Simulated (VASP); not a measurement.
# Pb (Lead) with PBE: from relaxation to properties

What structure and properties does PBE give Pb (Lead), and how near are they to the measured ones? The steps: relaxing cell and atoms (PBE), second relaxation, density, ELF and potential (PBE), bands along the symmetry lines (PBE), density of states (PBE), core-level energies (PBE), field gradients at the nuclei (PBE) and optical spectrum (PBE). The start is a cell from a database of measured crystal structures.

Calculated with VASP 6.6.1; PBE; plane waves and PAW (Pb_d).

Experimental background.

For Pb (elemental Pb, literature value), “Use of Cernox thermometers in AC specific heat measurements under pressure” (2019, arxiv:1901.05089) quotes earlier work: lattice constant a (cubic lattice constant) 4.95 Å [Passing remark in the paper's theory part; literature value without reference or stated …].

## 1. The structure

Before any relaxation, the start is as follows. Symmetry: Fm-3m, No. 225, cubic system. Conventional cell: a = 4.950 Å, b = 4.950 Å, c = 4.950 Å, α = 90.00°, β = 90.00°, γ = 90.00°. Pb has 12 Pb at 3.50 Å nearest.

Coordinates:

```cif
data_structure
_symmetry_space_group_name_H-M 'P 1'
_symmetry_Int_Tables_number 1
_cell_length_a 3.5002
_cell_length_b 3.5002
_cell_length_c 3.5002
_cell_angle_alpha 60.000
_cell_angle_beta 60.000
_cell_angle_gamma 60.000
_cell_volume 30.32
loop_
_atom_site_label
_atom_site_type_symbol
_atom_site_fract_x
_atom_site_fract_y
_atom_site_fract_z
_atom_site_occupancy
Pb1 Pb 0.00000 0.00000 0.00000 1
```

## 2. Relaxing cell and atoms (PBE)

Properties are meant for the cell that this level of theory prefers, so cell and atoms are relaxed first (ISIF = 3) until forces and stress are small; EDIFFG sets the threshold. PBE, the usual starting point, adds the gradient of the density.

INCAR

```
SYSTEM = Pb
PREC = Accurate
ENCUT = 400
EDIFF = 1E-06
NELM = 100
ISMEAR = 1
SIGMA = 0.2
LREAL = .FALSE.
ALGO = Normal
GGA = PE
NBANDS = 13
LORBIT = 11
LWAVE = .FALSE.
LCHARG = .FALSE.
KPAR = 2
IBRION = 2
NSW = 60
ISIF = 3
EDIFFG = -0.01
```

POSCAR

```
Pb
1.0
    0.0000000000      2.4750200000      2.4750200000
    2.4750200000      0.0000000000      2.4750200000
    2.4750200000      2.4750200000      0.0000000000
Pb
1
Direct
    0.0000000000      0.0000000000      0.0000000000
```

KPOINTS

```
Automatic mesh
0
Gamma
7 7 7
0 0 0
```

PAW data sets: Pb_d (PBE family, release 64).

The run is started by

```bash
$ mpirun -np 2 vasp_std
```

The program printed:

```text
[banner, memory and clock lines left out]
running    2 mpi-ranks, on    1 nodes
 distrk:  each k-point on    1 cores,    2 groups
 distr:  one band on    1 cores,    1 groups

 POSCAR found type information on POSCAR Pb
 POSCAR found :  1 types and       1 ions
 LDA part: xc-table for (Slater+PW92), standard interpolation
 POSCAR, INCAR and KPOINTS ok, starting setup
 FFT: planning ... GRIDC
 FFT: planning ... GRID_SOFT
 FFT: planning ... GRID
 WAVECAR not read
 entering main loop
       N       E                     dE             d eps       ncg     rms          rms(c)
DAV:   1     0.105262669458E+03    0.10526E+03   -0.61057E+03   525   0.103E+03
DAV:   2     0.135266904931E+01   -0.10391E+03   -0.10071E+03   545   0.292E+02
DAV:   3    -0.346266290187E+01   -0.48153E+01   -0.48047E+01   665   0.706E+01
DAV:   4    -0.356814586296E+01   -0.10548E+00   -0.10546E+00   647   0.110E+01
DAV:   5    -0.357256549652E+01   -0.44196E-02   -0.44195E-02   747   0.201E+00    0.515E-01
DAV:   6    -0.356376895526E+01    0.87965E-02   -0.11647E-02   640   0.194E+00    0.253E-01
DAV:   7    -0.356164329393E+01    0.21257E-02   -0.50767E-03   670   0.117E+00    0.841E-02
DAV:   8    -0.356157666281E+01    0.66631E-04   -0.34886E-04   682   0.292E-01    0.865E-03
DAV:   9    -0.356157561083E+01    0.10520E-05   -0.65003E-06   719   0.402E-02    0.447E-03
DAV:  10    -0.356157447591E+01    0.11349E-05   -0.62621E-07   433   0.690E-03    0.300E-04
DAV:  11    -0.356157452121E+01   -0.45302E-07   -0.60015E-08   395   0.384E-03
   1 F= -.35615745E+01 E0= -.35616079E+01  d E =-.356157E+01
 curvature:   0.00 expect dE= 0.000E+00 dE for cont linesearch  0.000E+00
 trial: gam= 0.00000 g(F)=  0.733E-63 g(S)=  0.409E-01 ort = 0.000E+00 (trialstep = 0.100E+01)
 search vector abs. value=  0.409E-01
 bond charge predicted
       N       E                     dE             d eps       ncg     rms          rms(c)
DAV:   1    -0.451267944999E+01   -0.95110E+00   -0.28001E+01   655   0.113E+02    0.501E+00
DAV:   2    -0.370242663136E+01    0.81025E+00   -0.15727E+00   630   0.235E+01    0.182E+00
DAV:   3    -0.357573603594E+01    0.12669E+00   -0.48496E-01   715   0.125E+01    0.169E-01
DAV:   4    -0.357551508115E+01    0.22095E-03   -0.83069E-03   630   0.989E-01    0.796E-02
DAV:   5    -0.357586657373E+01   -0.35149E-03   -0.35219E-03   585   0.497E-01    0.466E-02
DAV:   6    -0.357563258328E+01    0.23399E-03   -0.48917E-04   620   0.275E-01    0.846E-03
DAV:   7    -0.357563128861E+01    0.12947E-05   -0.26870E-05   650   0.727E-02    0.143E-03
DAV:   8    -0.357563075457E+01    0.53404E-06   -0.66159E-07   433   0.798E-03
   2 F= -.35756308E+01 E0= -.35758594E+01  d E =-.140562E-01
 trial-energy change:   -0.014056  1 .order   -0.014731   -0.040895    0.011433
 step:   0.7677(harm=  0.7815)  dis= 0.00000  next Energy=    -3.576967 (dE=-0.154E-01)
 bond charge predicted
       N       E                     dE             d eps       ncg     rms          rms(c)
DAV:   1    -0.362881787697E+01   -0.53187E-01   -0.13828E+00   670   0.227E+01    0.119E+00
DAV:   2    -0.358326436663E+01    0.45554E-01   -0.79379E-02   620   0.564E+00    0.419E-01
DAV:   3    -0.357680902521E+01    0.64553E-02   -0.23040E-02   701   0.285E+00    0.332E-02
DAV:   4    -0.357683065556E+01   -0.21630E-04   -0.36331E-04   585   0.182E-01    0.184E-02
DAV:   5    -0.357687509038E+01   -0.44435E-04   -0.13794E-04   625   0.882E-02    0.955E-03
DAV:   6    -0.357687083522E+01    0.42552E-05   -0.71313E-06   640   0.399E-02    0.135E-03
DAV:   7    -0.357687002092E+01    0.81430E-06   -0.39020E-07   423   0.577E-03
   3 F= -.35768700E+01 E0= -.35770031E+01  d E =-.152955E-01
 curvature:  -0.39 expect dE=-0.154E-05 dE for cont linesearch -0.154E-05
 trial: gam=-0.00975 g(F)=  0.423E-63 g(S)=  0.397E-05 ort = 0.403E-03 (trialstep = 0.954E+00)
 search vector abs. value=  0.485E-09
 reached required accuracy - stopping structural energy minimisation
```

It took 4 s on 2 MPI ranks of Intel Xeon 6975P-C (Granite Rapids), shared host; peak memory 0.25 GiB.

The logs omit lines about the potential files and the build; timing stands in the text.

From OUTCAR (step 2):

```text
ion  position               nearest neighbor table
   1  0.000  0.000  0.000-

  LATTYP: Found a face centered cubic cell.
 ALAT       =     4.9500400000

 Subroutine GETGRP returns: Found 48 space group operations
 (whereof 48 operations were pure point group operations)

The static configuration has the point symmetry O_h .

 Found     20 irreducible k-points:

   k-points           NKPTS =     20   k-points in BZ     NKDIM =     20   number of bands    NBANDS=     13

   dimension x,y,z NGX =    24 NGY =   24 NGZ =   24
   dimension x,y,z NGXF=    48 NGYF=   48 NGZF=   48

   ENCUT  =  400.0 eV  29.40 Ry    5.42 a.u.   5.71  5.71  5.71*2*pi/ulx,y,z

   NELECT =      14.0000    total number of electrons

 k-points in reciprocal lattice and weights: Automatic mesh
   0.00000000  0.00000000  0.00000000       0.003
   0.14285714  0.00000000  0.00000000       0.023
   0.28571429  0.00000000  0.00000000       0.023
   0.42857143  0.00000000  0.00000000       0.023
   0.14285714  0.14285714  0.00000000       0.017
   0.28571429  0.14285714  0.00000000       0.070
   0.42857143  0.14285714  0.00000000       0.070
  -0.42857143  0.14285714  0.00000000       0.070
  -0.28571429  0.14285714  0.00000000       0.070
[...]
-0.42857143  0.42857143  0.14285714       0.070
  -0.28571429  0.42857143  0.14285714       0.070

 average (electrostatic) potential at core
       1 -90.8565

 E-fermi :   6.5436

 k-point     1 :       0.0000    0.0000    0.0000
  band No.  band energies     occupation
    ...
      2     -10.3801      2.00000
      3     -10.3801      2.00000
      4     -10.2628      2.00000
      5     -10.2628      2.00000
      6      -4.7242      2.00000
      7      13.6109      0.00000
      8      13.6109      0.00000
      9      13.6109      0.00000
     10      16.3651      0.00000
     11      17.2441      0.00000
    ...

 k-point     2 :       0.1429    0.0000    0.0000
  band No.  band energies     occupation
    ...
      2     -10.3596      2.00000
      3     -10.3596      2.00000
      4     -10.2608      2.00000
      5     -10.2608      2.00000
      6      -4.3554      2.00000
      7      10.4284     -0.00000
      8      13.2022      0.00000
      9      13.2022      0.00000
     10      15.7159      0.00000
     11      18.7992      0.00000
    ...

 k-point     3 :       0.2857    0.0000    0.0000
  band No.  band energies     occupation
    ...
      3     -10.3525      2.00000
      4     -10.2163      2.00000
      5     -10.2163      2.00000
      6      -3.2741      2.00000
      7       6.3488      2.04439
      8      12.4691      0.00000
      9      12.4691      0.00000
     10      15.3183      0.00000
     11      17.4500      0.00000
     12      18.3432      0.00000
    ...

  Total        0.0052370      0.0052370      0.0052370     -0.0000000      0.0000000      0.0000000
  in kB        0.2609925      0.2609925      0.2609925     -0.0000000      0.0000000      0.0000000
  external PRESSURE =       0.2609925 kB  Pullay stress =       0.0000000 kB

  energy-cutoff  :      400.00
  volume of cell :       32.15
      direct lattice vectors                 reciprocal lattice vectors
     0.000000000  2.523747018  2.523747018    -0.198118114  0.198118114  0.198118114
     2.523747018 -0.000000000  2.523747018     0.198118114 -0.198118114  0.198118114
     2.523747018  2.523747018  0.000000000     0.198118114  0.198118114 -0.198118114

 POSITION                                       TOTAL-FORCE (eV/Angst)
 -----------------------------------------------------------------------------------
      0.00000      0.00000      0.00000         0.000000      0.000000     -0.000000
 -----------------------------------------------------------------------------------
    total drift:                               -0.000000      0.000000      0.000000

  FREE ENERGIE OF THE ION-ELECTRON SYSTEM (eV)
  ---------------------------------------------------
  free  energy   TOTEN  =        -3.5768700209 eV

  energy  without entropy=       -3.5772693440  energy(sigma->0) =       -3.57700313

 reached required accuracy - stopping structural energy minimisation

 total charge
# of ion       s       p       d       tot
------------------------------------------
    1        1.410   0.717   9.806  11.933

[... 3 further parts left out ...]
```

The k-mesh is coarse for a metal. The run keeps the 48 symmetry operations of its start, so it cannot find a distortion of lower symmetry.

Relaxation path:

```
step  energy less that of the first step (eV)  largest force (eV/Å)  pressure (GPa)  volume (Å³)
   1                                   0.0000                0.0000            2.81        30.32
   2                                  -0.0141                0.0000           -0.73        32.72
   3                                  -0.0153                0.0000            0.03        32.15
```

```
conventional cell, symmetrised  before  after  change
                         a (Å)   4.950  5.047  +2.0 %
                         b (Å)   4.950  5.047  +2.0 %
                         c (Å)   4.950  5.047  +2.0 %
              volume (Å³/atom)   30.32  32.15  +6.0 %
```

Final coordinates:

```
Pb
1.0
     0.00000    2.52375    2.52375
     2.52375    0.00000    2.52375
     2.52375    2.52375    0.00000
Pb
1
Cartesian
  0.0000 0.0000 0.0000
```

This step gave:

| Item | Value |
| --- | --- |
| electrons | 14 |
| bands | 13 |
| irreducible k-points | 20 |
| symmetry operations | 48 |
| free energy (TOTEN) | -3.577 eV |
| energy at zero smearing | -3.577 eV |
| Fermi energy | 6.544 eV |
| pressure | 0.02610 GPa |
| metallic | yes |
| SCF cycles over all ionic steps | 26 |

It ends with forces that vanish by symmetry and a pressure of 0.03 GPa. The volume lies +6.0 % from that of the database's start.

## 3. Second relaxation

A relaxation keeps the plane waves of the cell it began with, so it is repeated from the new cell, on a basis made for it.

INCAR is that of step 2.

POSCAR

```
Pb
1.0
    0.0000000000      2.5237470180      2.5237470180
    2.5237470180      0.0000000000      2.5237470180
    2.5237470180      2.5237470180      0.0000000000
Pb
1
Direct
    0.0000000000      0.0000000000      0.0000000000
```

KPOINTS is that of step 2.

The run is started by

```bash
$ mpirun -np 2 vasp_std
```

The program printed:

```text
[... set-up lines as in an earlier step ...]
 entering main loop
       N       E                     dE             d eps       ncg     rms          rms(c)
DAV:   1     0.100736413576E+03    0.10074E+03   -0.61033E+03   535   0.102E+03
DAV:   2     0.848684054735E+00   -0.99888E+02   -0.97214E+02   525   0.280E+02
DAV:   3    -0.349585139025E+01   -0.43445E+01   -0.43351E+01   673   0.671E+01
DAV:   4    -0.358368871787E+01   -0.87837E-01   -0.87826E-01   639   0.104E+01
DAV:   5    -0.358755112050E+01   -0.38624E-02   -0.38623E-02   724   0.191E+00    0.465E-01
DAV:   6    -0.358010920326E+01    0.74419E-02   -0.11032E-02   650   0.180E+00    0.236E-01
DAV:   7    -0.357852514483E+01    0.15841E-02   -0.50357E-03   675   0.112E+00    0.856E-02
DAV:   8    -0.357853117909E+01   -0.60343E-05   -0.39030E-04   668   0.315E-01    0.103E-02
DAV:   9    -0.357852872711E+01    0.24520E-05   -0.10554E-05   687   0.546E-02    0.470E-03
DAV:  10    -0.357852828923E+01    0.43788E-06   -0.11736E-06   580   0.104E-02
   1 F= -.35785283E+01 E0= -.35786612E+01  d E =-.357853E+01
 curvature:   0.00 expect dE= 0.000E+00 dE for cont linesearch  0.000E+00
 trial: gam= 0.00000 g(F)=  0.000E+00 g(S)=  0.925E-04 ort = 0.000E+00 (trialstep = 0.100E+01)
 search vector abs. value=  0.925E-04
 bond charge predicted
       N       E                     dE             d eps       ncg     rms          rms(c)
DAV:   1    -0.358080950420E+01   -0.22808E-02   -0.61410E-02   685   0.490E+00    0.246E-01
DAV:   2    -0.357885067795E+01    0.19588E-02   -0.34991E-03   640   0.117E+00    0.876E-02
DAV:   3    -0.357856450218E+01    0.28618E-03   -0.10321E-03   724   0.599E-01    0.709E-03
DAV:   4    -0.357856202952E+01    0.24727E-05   -0.16282E-05   615   0.402E-02    0.390E-03
DAV:   5    -0.357855966930E+01    0.23602E-05   -0.63026E-06   645   0.197E-02    0.213E-03
DAV:   6    -0.357855981288E+01   -0.14358E-06   -0.36184E-07   375   0.101E-02
   2 F= -.35785598E+01 E0= -.35787128E+01  d E =-.315236E-04
 trial-energy change:   -0.000032  1 .order   -0.000036   -0.000092    0.000019
 step:   0.7802(harm=  0.8259)  dis= 0.00000  next Energy=    -3.578562 (dE=-0.337E-04)
 reached required accuracy - stopping structural energy minimisation
```

Wall time 2.4 s (2 MPI ranks); peak memory 0.24 GiB.

OUTCAR, selected parts (step 3):

```text
  LATTYP: Found a face centered cubic cell.
 ALAT       =     5.0474940360

The static configuration has the point symmetry O_h .

 Found     20 irreducible k-points:

   ENCUT  =  400.0 eV  29.40 Ry    5.42 a.u.   5.82  5.82  5.82*2*pi/ulx,y,z

   NELECT =      14.0000    total number of electrons

 E-fermi :   6.5047

 k-point     1 :       0.0000    0.0000    0.0000
  band No.  band energies     occupation
    ...
      2     -10.4175      2.00000
      3     -10.4175      2.00000
      4     -10.3016      2.00000
      5     -10.3016      2.00000
      6      -4.7399      2.00000
      7      13.5442      0.00000
      8      13.5442      0.00000
      9      13.5442      0.00000
     10      16.3234      0.00000
     11      17.1600      0.00000
    ...

 k-point     2 :       0.1429    0.0000    0.0000
  band No.  band energies     occupation
    ...
      2     -10.3973      2.00000
      3     -10.3973      2.00000
      4     -10.2997      2.00000
      5     -10.2997      2.00000
      6      -4.3726      2.00000
      7      10.3729     -0.00000
      8      13.1374      0.00000
      9      13.1374      0.00000
     10      15.6652      0.00000
     11      18.7257      0.00000
    ...

  Total       -0.0053288     -0.0053288     -0.0053288     -0.0000000     -0.0000000      0.0000000
  in kB       -0.2645964     -0.2645964     -0.2645964     -0.0000000     -0.0000000      0.0000000
  external PRESSURE =      -0.2645964 kB  Pullay stress =       0.0000000 kB

  energy-cutoff  :      400.00
  volume of cell :       32.27
      direct lattice vectors                 reciprocal lattice vectors
     0.000000000  2.526824979  2.526824979    -0.197876784  0.197876784  0.197876784
     2.526824979 -0.000000000  2.526824979     0.197876784 -0.197876784  0.197876784
     2.526824979  2.526824979  0.000000000     0.197876784  0.197876784 -0.197876784

 POSITION                                       TOTAL-FORCE (eV/Angst)
 -----------------------------------------------------------------------------------
      0.00000      0.00000      0.00000        -0.000000      0.000000     -0.000000
 -----------------------------------------------------------------------------------
    total drift:                                0.000000     -0.000000     -0.000000

  FREE ENERGIE OF THE ION-ELECTRON SYSTEM (eV)
  ---------------------------------------------------
  free  energy   TOTEN  =        -3.5785598129 eV

  energy  without entropy=       -3.5790188410  energy(sigma->0) =       -3.57871282

 total charge
# of ion       s       p       d       tot
------------------------------------------
    1        1.410   0.715   9.806  11.931

[... 6 parts as in an earlier step ...]

[... 5 further parts left out ...]
```

CONTCAR:

```
Pb
   1.00000000000000
     0.0000000000000000    2.5268249792903945    2.5268249792903945
     2.5268249792903945   -0.0000000000000000    2.5268249792903945
     2.5268249792903945    2.5268249792903945    0.0000000000000000
  Pb
     1
Direct
     0.0000000000000000    0.0000000000000000    0.0000000000000000
```

The steps of the relaxation:

```csv
step,energy less that of the first step (eV),largest force (eV/Å),pressure (GPa),volume (Å³)
1,0.0000,0.0000,0.13,32.15
2,0.0000,0.0000,-0.03,32.27
```

```
conventional cell, symmetrised  before  after  change
                         a (Å)   5.047  5.054  +0.1 %
                         b (Å)   5.047  5.054  +0.1 %
                         c (Å)   5.047  5.054  +0.1 %
              volume (Å³/atom)   32.15  32.27  +0.4 %
```

Final coordinates:

```
Pb
1.0
     0.00000    2.52682    2.52682
     2.52682    0.00000    2.52682
     2.52682    2.52682    0.00000
Pb
1
Direct
  0.00000 0.00000 0.00000
```

Numbers from this step:

```yaml
free_energy_toten: -3.579 eV
energy_at_zero_smearing: -3.579 eV
fermi_energy: 6.505 eV
pressure: -0.02646 GPa
scf_cycles_over_all_ionic_steps: 16
```

It ends with forces that vanish by symmetry and a pressure of -0.03 GPa.

(Continued in part 2 of 4.)

[Lines on the potential files, build, host, timing and source positions are cut from VASP's logs without a mark.]

[Logs are printed without paths, hosts, clocks, repeated set-up lines and the standing remarks that a program may print on its own settings, such as how far it seeks lower states.]

[Hosts, paths, dates, database ids (printed as entryN), source tags and the programs' standing remarks are cut or masked in the printed files.]

[A measured line is paired with the nearest computed mode of its activity, which favours agreement.]

[In band tables of VASP the shares of atoms and orbitals are scaled to a sum of 1 inside the atoms' spheres.]
